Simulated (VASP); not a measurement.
# Li2Al2SiO6 (C222) in VASP: single point with PBEsol

Aim: the single point of Li2Al2SiO6 with PBEsol.

Everything below comes from runs of VASP 6.6.1. Logs are shortened: lines on timing, memory, paths and dates and some standing lists are left out, and cuts for length are marked.

**1. The cell of the first run**

The structure is orthorhombic, space group C222 (No. 21). The conventional cell has a = 5.284 Å, b = 9.132 Å, c = 5.732 Å, α = 90.00°, β = 90.00°, γ = 90.00°. Li (site symmetry 2) has 4 O at 1.98 to 2.03 Å and 1 Li at 2.50 Å and 2 Al at 2.66 Å within 2.7 Å. Within 2.3 Å of Al (site symmetry 2) lie 4 O at 1.75 to 1.76 Å. Within 2.2 Å of Si (site symmetry 222) lie 4 O at 1.63 Å. Within 2.2 Å of O (site symmetry 1) lie 1 Si at 1.63 Å and 1 Al at 1.76 Å and 1 Li at 1.98 Å. Within 2.3 Å of O (site symmetry 2) lie 2 Al at 1.75 Å and 2 Li at 2.03 Å.

**2. Single point, PBEsol**

INCAR

```
SYSTEM = Li2Al2SiO6
PREC = Accurate
ENCUT = 520
EDIFF = 1E-7
ISMEAR = -1
SIGMA = 0.01
LREAL = .FALSE.
LASPH = .TRUE.
NELM = 80
ALGO = Normal
ISIF = 2
LWAVE = .FALSE.
LCHARG = .TRUE.
GGA = PS
LELF = .TRUE.
LVHAR = .TRUE.
NBANDS = 37
```

KPOINTS

```
regular mesh
0
G
  6 6 5
  0 0 0
```

POSCAR

```
Li2Al2SiO6
1.0
    2.6419182972     -4.5659619110      0.0000000000
    2.6419182972      4.5659619110      0.0000000000
    0.0000000000      0.0000000000      5.7318885430
Li Al Si O
2 2 1 6
Direct
    0.0000000000      0.0000000000      0.2178078941
    0.0000000000      0.0000000000      0.7821921059
    0.5000000000      0.0000000000      0.1612814076
    0.0000000000      0.5000000000      0.8387185924
    0.5000000000      0.5000000000      0.5000000000
    0.2142671944      0.4070643543      0.6627314430
    0.5929356457      0.7857328056      0.3372685570
    0.1751149423      0.8248850577      0.0000000000
    0.7857328056      0.5929356457      0.6627314430
    0.4070643543      0.2142671944      0.3372685570
    0.8248850577      0.1751149423      0.0000000000
```

Potentials or basis: VASP PAW PBE potentials, release 64 (Li_sv, Al, Si, O).

The run is started by

```
> cat potpaw_PBE.64/Li_sv/POTCAR potpaw_PBE.64/Al/POTCAR potpaw_PBE.64/Si/POTCAR potpaw_PBE.64/O/POTCAR > POTCAR
> mpirun -np 1 vasp_std > vasp.out
```

OUTCAR:

```text
SYSTEM = Li2Al2SiO6
   PREC = Accurate
   ENCUT = 520
   EDIFF = 1E-7
   ISMEAR = -1
   LREAL = .FALSE.
   LASPH = .TRUE.
   NELM = 80
   ISIF = 2
   GGA = PS

 ion  position               nearest neighbor table
   1  0.000  0.000  0.218-   7 1.98  10 1.98   8 2.03  11 2.03   2 2.50   3 2.66   3 2.66
   2  0.000  0.000  0.782-   6 1.98   9 1.98   8 2.03  11 2.03   1 2.50   4 2.66   4 2.66
   3  0.500  0.000  0.161-   8 1.75  11 1.75  10 1.76   7 1.76   1 2.66   1 2.66   4 3.22   4 3.22

   4  0.000  0.500  0.839-   8 1.75  11 1.75   9 1.76   6 1.76   2 2.66   2 2.66   3 3.22   3 3.22

   5  0.500  0.500  0.500-   6 1.63   7 1.63   9 1.63  10 1.63
   6  0.214  0.407  0.663-   5 1.63   4 1.76   2 1.98
   7  0.593  0.786  0.337-   5 1.63   3 1.76   1 1.98
   8  0.175  0.825  0.000-   3 1.75   4 1.75   1 2.03   2 2.03
   9  0.786  0.593  0.663-   5 1.63   4 1.76   2 1.98
  10  0.407  0.214  0.337-   5 1.63   3 1.76   1 1.98
  11  0.825  0.175  0.000-   3 1.75   4 1.75   1 2.03   2 2.03

  LATTYP: Found a base centered orthorhombic cell.
 ALAT       =     5.2838365944
 B/A-ratio  =     1.7282752142
 C/A-ratio  =     1.0847967080

  Lattice vectors:

 A1 = (   2.6419182972,  -4.5659619110,   0.0000000000)
 A2 = (   2.6419182972,   4.5659619110,   0.0000000000)
 A3 = (   0.0000000000,   0.0000000000,   5.7318885430)

Analysis of symmetry for initial positions (statically):
=====================================================================
 Subroutine PRICEL returns:
 Original cell was already a primitive cell.

 Routine SETGRP: Setting up the symmetry group for a
 base centered orthorhombic supercell.

 Subroutine GETGRP returns: Found  4 space group operations
 (whereof  4 operations were pure point group operations)
 out of a pool of  8 trial point group operations.

The static configuration has the point symmetry D_2 .

Analysis of symmetry for dynamics (positions and initial velocities):
=====================================================================
 Subroutine PRICEL returns:
 Original cell was already a primitive cell.

 Routine SETGRP: Setting up the symmetry group for a
 base centered orthorhombic supercell.

 Subroutine GETGRP returns: Found  4 space group operations
 (whereof  4 operations were pure point group operations)
 out of a pool of  8 trial point group operations.

The dynamic configuration has the point symmetry D_2 .

 Subroutine INISYM returns: Found  4 space group operations
 (whereof  4 operations are pure point group operations),
 and found     1 'primitive' translations

----------------------------------------------------------------------------------------

                                     Primitive cell

  volume of cell :     138.2864

  direct lattice vectors                    reciprocal lattice vectors
     2.641918297 -4.565961911  0.000000000     0.189256420 -0.109505951  0.000000000
     2.641918297  4.565961911  0.000000000     0.189256420  0.109505951  0.000000000
     0.000000000  0.000000000  5.731888543     0.000000000  0.000000000  0.174462569

  length of vectors
     5.275200514  5.275200514  5.731888543     0.218653941  0.218653941  0.174462569

  position of ions in fractional coordinates (direct lattice)
     0.000000000  0.000000000  0.217807894
     0.000000000  0.000000000  0.782192106
     0.500000000  0.000000000  0.161281408
     0.000000000  0.500000000  0.838718592
     0.500000000  0.500000000  0.500000000
     0.214267194  0.407064354  0.662731443
     0.592935646  0.785732806  0.337268557
     0.175114942  0.824885058  0.000000000
     0.785732806  0.592935646  0.662731443
     0.407064354  0.214267194  0.337268557
     0.824885058  0.175114942  0.000000000

  ion indices of the primitive-cell ions
   primitive index   ion index
                 1           1
                 2           2
                 3           3
                 4           4
                 5           5
                 6           6
                 7           7
                 8           8
                 9           9
                10          10
                11          11

----------------------------------------------------------------------------------------

 KPOINTS: regular mesh

Automatic generation of k-mesh.
 Grid dimensions read from file:
 generate k-points for:    6    6    5

 Generating k-lattice:

  Cartesian coordinates                     Fractional coordinates (reciprocal lattice)
     0.031542737 -0.018250992  0.000000000     0.166666667 -0.000000000  0.000000000
     0.031542737  0.018250992  0.000000000    -0.000000000  0.166666667  0.000000000
     0.000000000  0.000000000  0.034892514     0.000000000  0.000000000  0.200000000

  Length of vectors
     0.036442324  0.036442324  0.034892514

  Shift w.r.t. Gamma in fractional coordinates (k-lattice)
     0.000000000  0.000000000  0.000000000

 Subroutine IBZKPT returns following result:
 ===========================================

 Found     39 irreducible k-points:

 Following reciprocal coordinates:
            Coordinates               Weight
  0.000000  0.000000  0.000000      1.000000
  0.166667  0.000000  0.000000      4.000000
  0.333333 -0.000000  0.000000      4.000000
  0.500000  0.000000  0.000000      2.000000
  0.166667  0.166667  0.000000      2.000000
  0.333333  0.166667  0.000000      4.000000
[... 16 lines left out ...]
  0.333333  0.333333  0.200000      4.000000
  0.500000  0.333333  0.200000      8.000000
 [... further k-points ...]
   k-points           NKPTS =     39   k-points in BZ     NKDIM =     39   number of bands    NBANDS=     37
   number of dos      NEDOS =    301   number of ions     NIONS =     11
   total plane-waves  NPLWV =  76800
   dimension x,y,z NGX =    40 NGY =   40 NGZ =   48
   dimension x,y,z NGXF=    80 NGYF=   80 NGZF=   96
   ions per type =               2   2   1   6
   NGX,Y,Z   is equivalent  to a cutoff of  12.61, 12.61, 13.92 a.u.
   NGXF,Y,Z  is equivalent  to a cutoff of  25.21, 25.21, 27.84 a.u.
 SYSTEM =  Li2Al2SiO6
   PREC   = accura    normal or accurate (medium, high low for compatibility)
   ISTART =      0    job   : 0-new  1-cont  2-samecut
   ICHARG =      2    charge: 1-file 2-atom 10-const
   ISPIN  =      1    spin polarized calculation?
   LNONCOLLINEAR =      F non collinear calculations
   LSORBIT =      F    spin-orbit coupling
   LASPH  =      T    aspherical Exc in radial PAW
   ENCUT  =  520.0 eV  38.22 Ry    6.18 a.u.   9.81  9.81 10.66*2*pi/ulx,y,z
   NELM   =     80;   NELMIN=  2; NELMDL= -5     # of ELM steps
   EDIFF  = 0.1E-06   stopping-criterion for ELM
   LREAL  =      F    real-space projection
   EDIFFG = 0.1E-05   stopping-criterion for IOM
   NSW    =      0    number of steps for IOM
   IBRION =     -1    ionic relax: 0-MD 1-quasi-New 2-CG
   NFREE  =      0    steps in history (QN), initial steepest desc. (CG)
   ISIF   =      2    stress and relaxation
   ISYM   =      2    0-nonsym 1-usesym 2-fastsym
   POTIM  = 0.5000    time-step for ionic-motion
   TEBEG  =    0.0;   TEEND  =   0.0 temperature during run
   PSTRESS=    0.0 pullay stress
   NELECT =      52.0000    total number of electrons
   NUPDOWN=      -1.0000    fix difference up-down
   EMIN   =  10.00;   EMAX   =-10.00  energy-range for DOS
   EFERMI =   0.00;   METHOD = LEGACY
   ISMEAR =    -1;   SIGMA  =   0.01  broadening in eV -4-tet -1-fermi 0-gaus
   EFERMI_NEDOS =   21; number of points for ismear=-14 and -15
   IALGO  =     38    algorithm
   IMIX   =      4    mixing-type and parameters
     AMIX     =   0.40;   BMIX     =  1.00
     AMIX_MAG =   1.60;   BMIX_MAG =  1.00
  volume/ion in A,a.u.               =      12.57        84.84
  Fermi-wavevector in a.u.,A,eV,Ry     =   1.181634  2.232964 18.997241  1.396258
  Thomas-Fermi vector in A             =   2.317903
   LORBIT       =      0    0 simple, 1 ext, 2 COOP (PROOUT), +10 PAW based schemes
   GGA     = PS    functional components
   LHFCALC =     F    Hartree Fock is set to
   AEXX    =    0.0000 exact exchange contribution
   IVDW    =     0    specifies the selected vdW correction
   LEPSILON=     F    determine dielectric tensor
   LRPA    =     F    only Hartree local field effects (RPA)
 non-spin polarized calculation
  energy-cutoff  :      520.00
  volume of cell :      138.29
 maximum number of plane-waves:      3750
   NGX = 19   NGY = 19   NGZ = 21

 number of electron      52.0000009 magnetization

 Free energy of the ion-electron system (eV)
  ---------------------------------------------------
  ext. energy  EPLUGINS =         0.00000000
  ---------------------------------------------------
  free energy    TOTEN  =       -79.68522230 eV

  energy without entropy =      -79.68522230  energy(sigma->0) =      -79.68522230

 E-fermi :   1.1072     XC(G=0):  -8.9904

 val. band max:        0.8050072821   @ k =   0.0000   0.0000   0.4000
 cond. band min:       5.3943183898   @ k =   0.0000   0.0000   0.0000
 fundamental gap:      4.5893111077
 Fermi energy:         1.1072114881

 k-point     1 :       0.0000    0.0000    0.0000
  band No.  band energies     occupation
      1     -41.1197      2.00000
      2     -41.0889      2.00000
      3     -17.3784      2.00000
      4     -16.0505      2.00000
      5     -15.9418      2.00000
      6     -15.7936      2.00000
[... 29 lines left out ...]
     36      12.8428      0.00000
     37      12.9372      0.00000

 k-point     2 :       0.1667    0.0000    0.0000
  band No.  band energies     occupation
      1     -41.1198      2.00000
      2     -41.0889      2.00000
      3     -17.3471      2.00000
      4     -16.0870      2.00000
      5     -15.9804      2.00000
      6     -15.8155      2.00000
[... 29 lines left out ...]
     36      12.6370      0.00000
     37      13.0723      0.00000

 k-point     3 :       0.3333   -0.0000    0.0000
  band No.  band energies     occupation
      1     -41.1197      2.00000
      2     -41.0889      2.00000
      3     -17.2772      2.00000
      4     -16.1845      2.00000
      5     -16.0338      2.00000
      6     -15.8144      2.00000
[... 29 lines left out ...]
     36      12.1934      0.00000
     37      12.7400      0.00000

 k-point     4 :       0.5000    0.0000    0.0000
  band No.  band energies     occupation
      1     -41.1197      2.00000
      2     -41.0889      2.00000
      3     -17.2374      2.00000
      4     -16.2410      2.00000
      5     -16.0515      2.00000
      6     -15.8100      2.00000
[... 29 lines left out ...]
     36      11.8052      0.00000
     37      12.5552      0.00000
[... 683 lines left out ...]
      1     -41.1191      2.00000
      2     -41.0895      2.00000
      3     -17.3094      2.00000
      4     -16.2010      2.00000
      5     -15.9167      2.00000
      6     -15.8807      2.00000
[... 29 lines left out ...]
     36      12.5519      0.00000
     37      12.8219      0.00000

 k-point    23 :       0.3333    0.3333    0.2000
  band No.  band energies     occupation
      1     -41.1191      2.00000
      2     -41.0894      2.00000
      3     -17.1850      2.00000
      4     -16.2190      2.00000
      5     -16.1515      2.00000
      6     -15.8104      2.00000
[... 29 lines left out ...]
     36      11.7240      0.00000
     37      12.6453      0.00000

 k-point    24 :       0.5000    0.3333    0.2000
  band No.  band energies     occupation
      1     -41.1191      2.00000
      2     -41.0894      2.00000
      3     -17.1627      2.00000
      4     -16.2898      2.00000
      5     -16.1094      2.00000
      6     -15.8308      2.00000
[... 29 lines left out ...]
     36      11.9684      0.00000
     37      12.2220      0.00000

 [... further k-points ...]

------------------------ aborting loop because EDIFF is reached ----------------------------------------

  FORCE on cell =-STRESS in cart. coord.  units (eV):
  Direction    XX          YY          ZZ          XY          YZ          ZX
  --------------------------------------------------------------------------------------
  -------------------------------------------------------------------------------------
  Total        0.2731374      0.1878662      0.1897257      0.0000000      0.0000000      0.0000000
  in kB        3.1645523      2.1766061      2.1981505      0.0000000      0.0000000      0.0000000
  external PRESSURE =       2.5131030 kB  Pullay stress =       0.0000000 kB

 VOLUME and BASIS-vectors are now :
 -----------------------------------------------------------------------------
  energy-cutoff  :      520.00
  volume of cell :      138.29
      direct lattice vectors                 reciprocal lattice vectors
     2.641918297 -4.565961911  0.000000000     0.189256420 -0.109505951  0.000000000
     2.641918297  4.565961911  0.000000000     0.189256420  0.109505951  0.000000000
     0.000000000  0.000000000  5.731888543     0.000000000  0.000000000  0.174462569

 POSITION                                       TOTAL-FORCE (eV/Angst)
 -----------------------------------------------------------------------------------
      0.00000      0.00000      1.24845        -0.000000     -0.000000      0.002629
      0.00000      0.00000      4.48344        -0.000000     -0.000000     -0.002629
      1.32096     -2.28298      0.92445        -0.000000     -0.000000      0.023326
      1.32096      2.28298      4.80744        -0.000000     -0.000000     -0.023326
      2.64192      0.00000      2.86594        -0.000000     -0.000000      0.000000
      1.64151      0.88030      3.79870        -0.025101      0.047136      0.037431
      3.64233      0.88030      1.93319         0.025101      0.047136     -0.037431
      2.64192      2.96683      0.00000        -0.000000     -0.002974      0.000000
      3.64233     -0.88030      3.79870         0.025101     -0.047136      0.037431
      1.64151     -0.88030      1.93319        -0.025101     -0.047136     -0.037431
      2.64192     -2.96683      0.00000        -0.000000      0.002974      0.000000
 -----------------------------------------------------------------------------------
    total drift:                                0.000000      0.000000      0.000000

  FREE ENERGIE OF THE ION-ELECTRON SYSTEM (eV)
  ---------------------------------------------------
  free  energy   TOTEN  =       -79.6852222957 eV

  energy  without entropy=      -79.6852222957  energy(sigma->0) =      -79.68522230
```

Run time: 2 min. Hardware: 1 thread of Intel Xeon 6975P-C (Granite Rapids), shared host; peak memory 0.36 GiB.

What came out:

| Property | Result |
| --- | --- |
| Free energy | -79.6852 eV |
| Largest force | 0.065 eV/Å |
| Band gap on the k mesh | 4.59 eV (least direct gap 4.61 eV) |

Forces on the atoms (eV/Å):
```
Li   0.000  0.000  0.003
Li   0.000  0.000 -0.003
Al   0.000  0.000  0.023
Al   0.000  0.000 -0.023
Si   0.000  0.000  0.000
O   -0.025  0.047  0.037
O    0.025  0.047 -0.037
O    0.000 -0.003  0.000
O    0.025 -0.047  0.037
O   -0.025 -0.047 -0.037
O    0.000  0.003  0.000
```

Caveat: the cutoff is under 1.25 times the usual one of these potentials, so pressure, stress and relaxed cells hold a basis-set (Pulay) error; the PAW data sets were made with another functional, which shifts forces and pressure a little.
